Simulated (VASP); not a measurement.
# LiPb (R-3m) in VASP: notebook

Runs on LiPb. Level: r2SCAN. Tasks: single point.

Program: VASP 6.6.1. These are calculated values, not measurements. Logs are shortened: lines on timing, memory, paths and dates and some standing lists are left out, and cuts for length are marked.

### Step 1. The cell of the first run

The structure is trigonal, space group R-3m (No. 166). The conventional cell has a = 4.738 Å, b = 4.738 Å, c = 5.879 Å, α = 90.00°, β = 90.00°, γ = 120.00°. Li (site symmetry -3m) has 8 Pb at 2.91 to 2.94 Å and 6 Li at 3.36 Å within 3.8 Å. Within 3.8 Å of Pb (site symmetry -3m) lie 8 Li at 2.91 to 2.94 Å and 6 Pb at 3.36 Å.

### Step 2. Single point, r2SCAN (strain -0.050 along x and y, -0.050 along z)

POSCAR reads:

```
LiPb
1.0
    2.3688252697      1.3676419071      1.9595365000
   -2.3688252697      1.3676419071      1.9595365000
    0.0000000000     -2.7352838143      1.9595365000
Li Pb
1 1
Direct
    0.5000000000      0.5000000000      0.5000000000
    0.0000000000      0.0000000000      0.0000000000
```

INCAR.step1 reads:

```
ALGO = Normal
EDIFF = 1E-4
ENCUT = 520
GGA = PE
ISMEAR = 0
LASPH = True
LCHARG = False
LREAL = False
LWAVE = True
NBANDS = 16
NELM = 60
PREC = Accurate
SIGMA = 0.15
```

INCAR.step2 reads:

```
ALGO = Normal
EDIFF = 1E-7
ENCUT = 520
ISIF = 2
ISMEAR = 0
ISTART = 1
LASPH = True
LCHARG = False
LMIXTAU = True
LREAL = False
LWAVE = False
METAGGA = R2SCAN
NBANDS = 16
NELM = 60
PREC = Accurate
SIGMA = 0.15
```

KPOINTS reads:

```
k-points
0
Gamma
  12 12 12
```

Potentials or basis: VASP PAW PBE potentials, release 64 (Li_sv, Pb_d).

Command:

```sh
cat potpaw_PBE.64/Li_sv/POTCAR potpaw_PBE.64/Pb_d/POTCAR > POTCAR
cp INCAR.step1 INCAR
mpirun -np 1 vasp_std > vasp.out
cp INCAR.step2 INCAR
mpirun -np 1 vasp_std > vasp.out
```

OUTCAR:

```text
EDIFF = 1E-7
   ENCUT = 520
   ISIF = 2
   ISMEAR = 0
   ISTART = 1
   LASPH = True
   LREAL = False
   METAGGA = R2SCAN
   NELM = 60
   PREC = Accurate

 ion  position               nearest neighbor table
   1  0.500  0.500  0.500-   2 2.91   2 2.91   2 2.91   2 2.91   2 2.91   2 2.91   2 2.94   2 2.94

   2  0.000  0.000  0.000-   1 2.91   1 2.91   1 2.91   1 2.91   1 2.91   1 2.91   1 2.94   1 2.94

  LATTYP: Found a trigonal (rhomboedric) cell.
 ALAT       =     3.3647527159
 COS(alpha) =     0.0087350608

  Lattice vectors:

 A1 = (   2.3688252697,   1.3676419071,   1.9595365000)
 A2 = (  -2.3688252697,   1.3676419071,   1.9595365000)
 A3 = (   0.0000000000,  -2.7352838143,   1.9595365000)

Analysis of symmetry for initial positions (statically):
=====================================================================
 Subroutine PRICEL returns:
 Original cell was already a primitive cell.

 Routine SETGRP: Setting up the symmetry group for a
 trigonal (rhombohedral) supercell.

 Subroutine GETGRP returns: Found 12 space group operations
 (whereof 12 operations were pure point group operations)
 out of a pool of 12 trial point group operations.

The static configuration has the point symmetry D_3d.

Analysis of symmetry for dynamics (positions and initial velocities):
=====================================================================
 Subroutine PRICEL returns:
 Original cell was already a primitive cell.

 Routine SETGRP: Setting up the symmetry group for a
 trigonal (rhombohedral) supercell.

 Subroutine GETGRP returns: Found 12 space group operations
 (whereof 12 operations were pure point group operations)
 out of a pool of 12 trial point group operations.

The dynamic configuration has the point symmetry D_3d.

 Subroutine INISYM returns: Found 12 space group operations
 (whereof 12 operations are pure point group operations),
 and found     1 'primitive' translations

----------------------------------------------------------------------------------------

                                     Primitive cell

  volume of cell :      38.0899

  direct lattice vectors                    reciprocal lattice vectors
     2.368825270  1.367641907  1.959536500     0.211075087  0.121864258  0.170108254
    -2.368825270  1.367641907  1.959536500    -0.211075087  0.121864258  0.170108254
     0.000000000 -2.735283814  1.959536500     0.000000000 -0.243728517  0.170108254

[... 82 lines left out ...]
   NELM   =     60;   NELMIN=  2; NELMDL=  0     # of ELM steps
   EDIFF  = 0.1E-06   stopping-criterion for ELM
   LREAL  =      F    real-space projection
   EDIFFG = 0.1E-05   stopping-criterion for IOM
   NSW    =      0    number of steps for IOM
   IBRION =     -1    ionic relax: 0-MD 1-quasi-New 2-CG
   NFREE  =      0    steps in history (QN), initial steepest desc. (CG)
   ISIF   =      2    stress and relaxation
   ISYM   =      2    0-nonsym 1-usesym 2-fastsym
   POTIM  = 0.5000    time-step for ionic-motion
   TEBEG  =    0.0;   TEEND  =   0.0 temperature during run
   PSTRESS=    0.0 pullay stress
   NELECT =      17.0000    total number of electrons
   NUPDOWN=      -1.0000    fix difference up-down
   EMIN   =  10.00;   EMAX   =-10.00  energy-range for DOS
   EFERMI =   0.00;   METHOD = LEGACY
   ISMEAR =     0;   SIGMA  =   0.15  broadening in eV -4-tet -1-fermi 0-gaus
   EFERMI_NEDOS =   21; number of points for ismear=-14 and -15
   IALGO  =     38    algorithm
   IMIX   =      4    mixing-type and parameters
     AMIX     =   0.40;   BMIX     =  1.00
     AMIX_MAG =   1.60;   BMIX_MAG =  1.00
  volume/ion in A,a.u.               =      19.04       128.52
  Fermi-wavevector in a.u.,A,eV,Ry     =   1.251088  2.364213 21.296121  1.565221
  Thomas-Fermi vector in A             =   2.385052
   LORBIT       =      0    0 simple, 1 ext, 2 COOP (PROOUT), +10 PAW based schemes
   METAGGA = R2SCAN    functional components
   LHFCALC =     F    Hartree Fock is set to
   AEXX    =    0.0000 exact exchange contribution
   IVDW    =     0    specifies the selected vdW correction
   LEPSILON=     F    determine dielectric tensor
   LRPA    =     F    only Hartree local field effects (RPA)
 non-spin polarized calculation
 Gauss-broadening in eV      SIGMA  =   0.15
  energy-cutoff  :      520.00
  volume of cell :       38.09
 maximum number of plane-waves:      1064
 NGX is ok and might be reduce to    28
   NGX = 13   NGY = 13   NGZ = 13

 number of electron      16.9999995 magnetization

 Free energy of the ion-electron system (eV)
  ---------------------------------------------------
  ext. energy  EPLUGINS =         0.00000000
  ---------------------------------------------------
  free energy    TOTEN  =       -59.18704932 eV

  energy without entropy =      -59.17773453  energy(sigma->0) =      -59.18239193

 E-fermi :   7.0966     XC(G=0): -10.9155

 val. band max:        7.0965285507   @ k =   0.4167   0.2500   0.0833
 cond. band min:       7.0999944665   @ k =  -0.3333   0.5000   0.3333
 fundamental gap:      0.0034659158
 Fermi energy:         7.0965748606

 k-point     1 :       0.0000    0.0000    0.0000
  band No.  band energies     occupation
      1     -41.5056      2.00000
      2     -10.7347      2.00000
      3     -10.7347      2.00000
      4     -10.3088      2.00000
      5     -10.3088      2.00000
      6     -10.3047      2.00000
[... 433 lines left out ...]
      3     -10.4803      2.00000
      4     -10.4303      2.00000
      5     -10.3642      2.00000
      6     -10.3289      2.00000
[... 8 lines left out ...]
     15      19.5773      0.00000
     16      21.0168      0.00000

 [... further k-points ...]

------------------------ aborting loop because EDIFF is reached ----------------------------------------

  FORCE on cell =-STRESS in cart. coord.  units (eV):
  Direction    XX          YY          ZZ          XY          YZ          ZX
  --------------------------------------------------------------------------------------
  -------------------------------------------------------------------------------------
  Total        1.8576232      1.8576232      1.6442875      0.0000000     -0.0000000     -0.0000000
  in kB       78.1372586     78.1372586     69.1637131      0.0000000     -0.0000000     -0.0000000
  external PRESSURE =      75.1460768 kB  Pullay stress =       0.0000000 kB

 VOLUME and BASIS-vectors are now :
 -----------------------------------------------------------------------------
  energy-cutoff  :      520.00
  volume of cell :       38.09
      direct lattice vectors                 reciprocal lattice vectors
     2.368825270  1.367641907  1.959536500     0.211075087  0.121864258  0.170108254
    -2.368825270  1.367641907  1.959536500    -0.211075087  0.121864258  0.170108254
     0.000000000 -2.735283814  1.959536500     0.000000000 -0.243728517  0.170108254

 POSITION                                       TOTAL-FORCE (eV/Angst)
 -----------------------------------------------------------------------------------
      0.00000     -0.00000      2.93930         0.000000      0.000000      0.000000
      0.00000      0.00000      0.00000         0.000000     -0.000000     -0.000000
 -----------------------------------------------------------------------------------
    total drift:                               -0.000000     -0.000000      0.000000

  FREE ENERGIE OF THE ION-ELECTRON SYSTEM (eV)
  ---------------------------------------------------
  free  energy   TOTEN  =       -59.1870493227 eV

  energy  without entropy=      -59.1777345298  energy(sigma->0) =      -59.18239193
```

OUTCAR.step1:

```text
EDIFF = 1E-4
   ENCUT = 520
   GGA = PE
   ISMEAR = 0
   LASPH = True
[... 679 lines left out ...]
 -----------------------------------------------------------------------------------
      0.00000     -0.00000      2.93930        -0.000000     -0.000000      0.000000
      0.00000      0.00000      0.00000         0.000000      0.000000     -0.000000
 -----------------------------------------------------------------------------------
    total drift:                               -0.000000     -0.000000      0.000000

  FREE ENERGIE OF THE ION-ELECTRON SYSTEM (eV)
  ---------------------------------------------------
  free  energy   TOTEN  =        -5.8409872852 eV

  energy  without entropy=       -5.8316729170  energy(sigma->0) =       -5.83633010
```

OSZICAR.step1:

```text
N       E                     dE             d eps       ncg     rms          rms(c)
DAV:   1     0.132287143355E+03    0.13229E+03   -0.78124E+03  6080   0.119E+03
DAV:   2     0.302205721669E+01   -0.12927E+03   -0.12435E+03  6688   0.316E+02
DAV:   3    -0.567701331168E+01   -0.86991E+01   -0.85794E+01 11256   0.737E+01
DAV:   4    -0.591187581998E+01   -0.23486E+00   -0.23412E+00  7240   0.902E+00
DAV:   5    -0.591957375520E+01   -0.76979E-02   -0.76869E-02  9784   0.171E+00    0.136E+00
DAV:   6    -0.585743178582E+01    0.62142E-01   -0.72249E-02  7880   0.444E+00    0.611E-01
DAV:   7    -0.584232696777E+01    0.15105E-01   -0.26026E-02  8736   0.232E+00    0.157E-01
DAV:   8    -0.584098632858E+01    0.13406E-02   -0.18751E-03  8984   0.546E-01    0.174E-02
DAV:   9    -0.584098728521E+01   -0.95662E-06   -0.97099E-05  6392   0.114E-01
   1 F= -.58409873E+01 E0= -.58363301E+01  d E =-.931437E-02
```

It took 9.8 min on 1 thread of Oxide Virtual Turin-like, shared host; peak memory 0.22 GiB.

Results:

* Free energy: -59.1870 eV
* Band gap on the k mesh: zero (an odd number of electrons rules out a gap without spin polarisation)

Levels at points of the mesh, in eV from the Fermi level:
| k point | band 5 | band 6 | band 7 | band 8 | band 9 | band 10 | band 11 | band 12 | band 13 | band 14 |
| --- | --- | --- | --- | --- | --- | --- | --- | --- | --- | --- |
| (0.00, 0.00, 0.00) | -17.41 | -17.40 | -12.06 | 2.48 | 2.48 | 2.60 | 7.14 | 7.14 | 7.83 | 15.39 |
| (0.50, 0.00, 0.00) | -17.49 | -17.39 | -10.02 | -4.96 | 5.39 | 5.45 | 7.64 | 8.48 | 8.56 | 8.84 |
| (0.50, 0.50, 0.00) | -17.52 | -17.21 | -7.65 | -3.68 | -3.60 | 2.81 | 7.97 | 9.70 | 10.26 | 10.28 |
| (0.50, 0.50, 0.50) | -17.20 | -17.20 | -5.38 | -1.12 | -0.99 | -0.99 | 2.68 | 2.80 | 2.80 | 7.72 |

Caveat: the cell differs from its parent crystal (strain -0.050 along x and y, -0.050 along z); the cutoff is under 1.25 times the usual one of these potentials, so pressure, stress and relaxed cells hold a basis-set (Pulay) error; the PAW data sets were made with another functional, which shifts forces and pressure a little; spin-orbit coupling is left out, which moves the levels of the heavy elements.

### Step 3. Single point, r2SCAN (strain -0.050 along x and y, -0.025 along z)

POSCAR reads:

```
LiPb
1.0
    2.3688252697      1.3676419071      2.0111032500
   -2.3688252697      1.3676419071      2.0111032500
    0.0000000000     -2.7352838143      2.0111032500
Li Pb
1 1
Direct
    0.5000000000      0.5000000000      0.5000000000
    0.0000000000      0.0000000000      0.0000000000
```

INCAR.step1 reads:

```
SYSTEM = LiPb
PREC = Accurate
ENCUT = 520
ISMEAR = 0
SIGMA = 0.15
LREAL = .FALSE.
LASPH = .TRUE.
NELM = 60
NBANDS = 16
GGA = PE
ALGO = Normal
EDIFF = 1E-4
LWAVE = .TRUE.
LCHARG = .FALSE.
```

INCAR.step2 reads:

```
SYSTEM = LiPb
PREC = Accurate
ENCUT = 520
EDIFF = 1E-6
ISMEAR = 0
SIGMA = 0.15
LREAL = .FALSE.
LASPH = .TRUE.
NELM = 60
ALGO = Normal
ISIF = 2
LWAVE = .FALSE.
LCHARG = .TRUE.
METAGGA = R2SCAN
LMIXTAU = .TRUE.
LELF = .TRUE.
LVHAR = .TRUE.
NBANDS = 16
ISTART = 1
```

KPOINTS reads:

```
regular mesh
0
G
  12 12 12
  0 0 0
```

Potentials or basis: VASP PAW PBE potentials, release 64 (Li_sv, Pb_d).

Command:

```sh
cat potpaw_PBE.64/Li_sv/POTCAR potpaw_PBE.64/Pb_d/POTCAR > POTCAR
cp INCAR.step1 INCAR
mpirun -np 1 vasp_std > vasp.out
cp INCAR.step2 INCAR
mpirun -np 1 vasp_std > vasp.out
```

Wall time 9.9 min (1 thread of Oxide Virtual Turin-like, shared host); peak memory 0.22 GiB.

The run converged. Its results:

```
Free energy            : -59.2244 eV
Band gap on the k mesh : zero (an odd number of electrons rules out a gap without spin polarisation)
```

Levels at points of the mesh, in eV from the Fermi level:
```
           k point  band 7  band 8  band 9  band 10  band 11  band 12
(0.00, 0.00, 0.00)  -11.88    2.41    2.41     2.73     7.08     7.08
(0.50, 0.00, 0.00)   -9.92   -4.82    5.19     5.39     7.39     8.30
(0.50, 0.50, 0.00)   -7.65   -3.63   -3.41     2.79     7.61     9.54
(0.50, 0.50, 0.50)   -5.50   -1.23   -0.86    -0.86     2.56     2.89
```

Caveat: the cell differs from its parent crystal (strain -0.050 along x and y, -0.025 along z); the cutoff is under 1.25 times the usual one of these potentials, so pressure, stress and relaxed cells hold a basis-set (Pulay) error; the PAW data sets were made with another functional, which shifts forces and pressure a little; spin-orbit coupling is left out, which moves the levels of the heavy elements.

### Step 4. Single point, r2SCAN (strain -0.025 along x and y, -0.025 along z)

POSCAR reads:

```
LiPb
1.0
    2.4311627768      1.4036324836      2.0111032500
   -2.4311627768      1.4036324836      2.0111032500
    0.0000000000     -2.8072649673      2.0111032500
Li Pb
1 1
Direct
    0.5000000000      0.5000000000      0.5000000000
    0.0000000000      0.0000000000      0.0000000000
```

INCAR.step1 reads:

```
SYSTEM = LiPb
PREC     = Accurate       ! precision mode
ENCUT    = 520            ! plane-wave cutoff, eV
ISMEAR   = 0              ! smearing method
SIGMA    = 0.15           ! smearing width, eV
LREAL    = .FALSE.        ! projectors in reciprocal space
LASPH    = .TRUE.         ! aspherical terms in the spheres
NELM     = 100            ! most SCF steps
NBANDS   = 16             ! bands
GGA      = PE             ! functional
ALGO     = Normal         ! electronic algorithm
EDIFF    = 1E-4           ! SCF threshold, eV
LWAVE    = .TRUE.         ! write WAVECAR
LCHARG   = .FALSE.        ! write CHGCAR
```

INCAR.step2 reads:

```
SYSTEM = LiPb
PREC     = Accurate       ! precision mode
ENCUT    = 520            ! plane-wave cutoff, eV
EDIFF    = 1E-7           ! SCF threshold, eV
ISMEAR   = 0              ! smearing method
SIGMA    = 0.15           ! smearing width, eV
LREAL    = .FALSE.        ! projectors in reciprocal space
LASPH    = .TRUE.         ! aspherical terms in the spheres
NELM     = 100            ! most SCF steps
ALGO     = Normal         ! electronic algorithm
ISIF     = 2              ! what is computed and relaxed
LWAVE    = .FALSE.        ! write WAVECAR
LCHARG   = .TRUE.         ! write CHGCAR
METAGGA  = R2SCAN         ! meta-GGA
LMIXTAU  = .TRUE.       
LELF     = .TRUE.         ! ELF
LVHAR    = .TRUE.       
NBANDS   = 16             ! bands
ISTART   = 1
```

KPOINTS reads:

```
Automatic mesh
0
G
  12 12 12
  0 0 0
```

Command:

```sh
cat potpaw_PBE.64/Li_sv/POTCAR potpaw_PBE.64/Pb_d/POTCAR > POTCAR
cp INCAR.step1 INCAR
mpirun -np 1 vasp_std > vasp.out
cp INCAR.step2 INCAR
mpirun -np 1 vasp_std > vasp.out
```

Run time: 11 min. Hardware: 1 thread of Oxide Virtual Turin-like, shared host; peak memory 0.22 GiB.

The run converged. Its results:

| Item | Value |
| --- | --- |
| Free energy | -59.2895 eV |
| Band gap on the k mesh | zero (an odd number of electrons rules out a gap without spin polarisation) |

Levels at points of the mesh, in eV from the Fermi level:
| k point | band 5 | band 6 | band 7 | band 8 | band 9 | band 10 | band 11 | band 12 | band 13 | band 14 |
| --- | --- | --- | --- | --- | --- | --- | --- | --- | --- | --- |
| (0.00, 0.00, 0.00) | -17.33 | -17.33 | -11.55 | 2.42 | 2.42 | 2.53 | 6.92 | 6.92 | 7.00 | 14.50 |
| (0.50, 0.00, 0.00) | -17.38 | -17.32 | -9.73 | -4.59 | 5.04 | 5.10 | 7.09 | 8.21 | 8.28 | 8.79 |
| (0.50, 0.50, 0.00) | -17.42 | -17.16 | -7.65 | -3.35 | -3.27 | 2.71 | 7.31 | 9.49 | 9.98 | 10.00 |
| (0.50, 0.50, 0.50) | -17.16 | -17.16 | -5.68 | -0.98 | -0.87 | -0.87 | 2.70 | 2.81 | 2.81 | 7.44 |

Caveat: the cell differs from its parent crystal (strain -0.025 along x and y, -0.025 along z); the cutoff is under 1.25 times the usual one of these potentials, so pressure, stress and relaxed cells hold a basis-set (Pulay) error; the PAW data sets were made with another functional, which shifts forces and pressure a little; spin-orbit coupling is left out, which moves the levels of the heavy elements.

### Step 5. Single point, r2SCAN (strain -0.025 along x and y, +0.000 along z)

POSCAR reads:

```
LiPb
1.0
    2.4311627768      1.4036324836      2.0626700000
   -2.4311627768      1.4036324836      2.0626700000
    0.0000000000     -2.8072649673      2.0626700000
Li Pb
1 1
Direct
    0.5000000000      0.5000000000      0.5000000000
    0.0000000000      0.0000000000      0.0000000000
```

INCAR.step1 reads:

```
SYSTEM = LiPb
  ALGO = Normal
  EDIFF = 1E-4
  ENCUT = 520
  GGA = PE
  ISMEAR = 0
  LASPH = .True.
  LCHARG = .False.
  LREAL = .False.
  LWAVE = .True.
  NBANDS = 16
  NELM = 100
  PREC = Accurate
  SIGMA = 0.15
```

INCAR.step2 reads:

```
SYSTEM = LiPb
  ALGO = Normal
  EDIFF = 1E-7
  ENCUT = 520
  ISIF = 2
  ISMEAR = 0
  ISTART = 1
  LASPH = .True.
  LCHARG = .False.
  LMIXTAU = .True.
  LREAL = .False.
  LWAVE = .False.
  METAGGA = R2SCAN
  NBANDS = 16
  NELM = 100
  PREC = Accurate
  SIGMA = 0.15
```

KPOINTS reads:

```
k-points
0
Gamma
  12 12 12
  0 0 0
```

Command:

```sh
cat potpaw_PBE.64/Li_sv/POTCAR potpaw_PBE.64/Pb_d/POTCAR > POTCAR
cp INCAR.step1 INCAR
mpirun -np 1 vasp_std > vasp.out
cp INCAR.step2 INCAR
mpirun -np 1 vasp_std > vasp.out
```

Run time: 5 min. Hardware: 1 thread of Oxide Virtual Turin-like, shared host; peak memory 0.23 GiB.

Results (log left out):

```
Free energy            : -59.3030 eV
Band gap on the k mesh : zero (an odd number of electrons rules out a gap without spin polarisation)
```

Levels at points of the mesh, in eV from the Fermi level:
```
           k point  band 6  band 7  band 8  band 9  band 10  band 11  band 12  band 13
(0.00, 0.00, 0.00)  -17.29  -11.39    2.34    2.34     2.66     6.76     6.87     6.87
(0.50, 0.00, 0.00)  -17.29   -9.63   -4.46    4.86     5.05     6.88     8.04     8.32
(0.50, 0.50, 0.00)  -17.15   -7.64   -3.30   -3.09     2.70     7.01     9.31     9.98
(0.50, 0.50, 0.50)  -17.14   -5.77   -1.08   -0.74    -0.74     2.60     2.90     2.90
```

Caveat: the cell differs from its parent crystal (strain -0.025 along x and y, +0.000 along z); the cutoff is under 1.25 times the usual one of these potentials, so pressure, stress and relaxed cells hold a basis-set (Pulay) error; the PAW data sets were made with another functional, which shifts forces and pressure a little; spin-orbit coupling is left out, which moves the levels of the heavy elements.

### Step 6. Overview

| cell | gap on the mesh (eV) |
| --- | --- |
| a = 3.365 Å, angles 89.5°, 2 atoms | none |
| a = 3.395 Å, angles 88.5°, 2 atoms | none |
| a = 3.453 Å, angles 89.5°, 2 atoms | none |
| a = 3.484 Å, angles 88.5°, 2 atoms | none |

Alike in all rows: task single point; level r2SCAN; potentials or basis VASP PAW PBE potentials, release 64 (Li_sv, Pb_d); no spin polarisation; k mesh 12 × 12 × 12; cutoff (eV) 520; smearing gaussian 0.15 eV.

Caveats: the cutoff is under 1.25 times the usual one of these potentials, so pressure, stress and relaxed cells hold a basis-set (Pulay) error; the PAW data sets were made with another functional, which shifts forces and pressure a little; spin-orbit coupling is left out, which moves the levels of the heavy elements.

Absolute energies hang on the potentials; compare differences alone.

The gap in the log of VASP goes by the Fermi energy; the results here count the filled bands.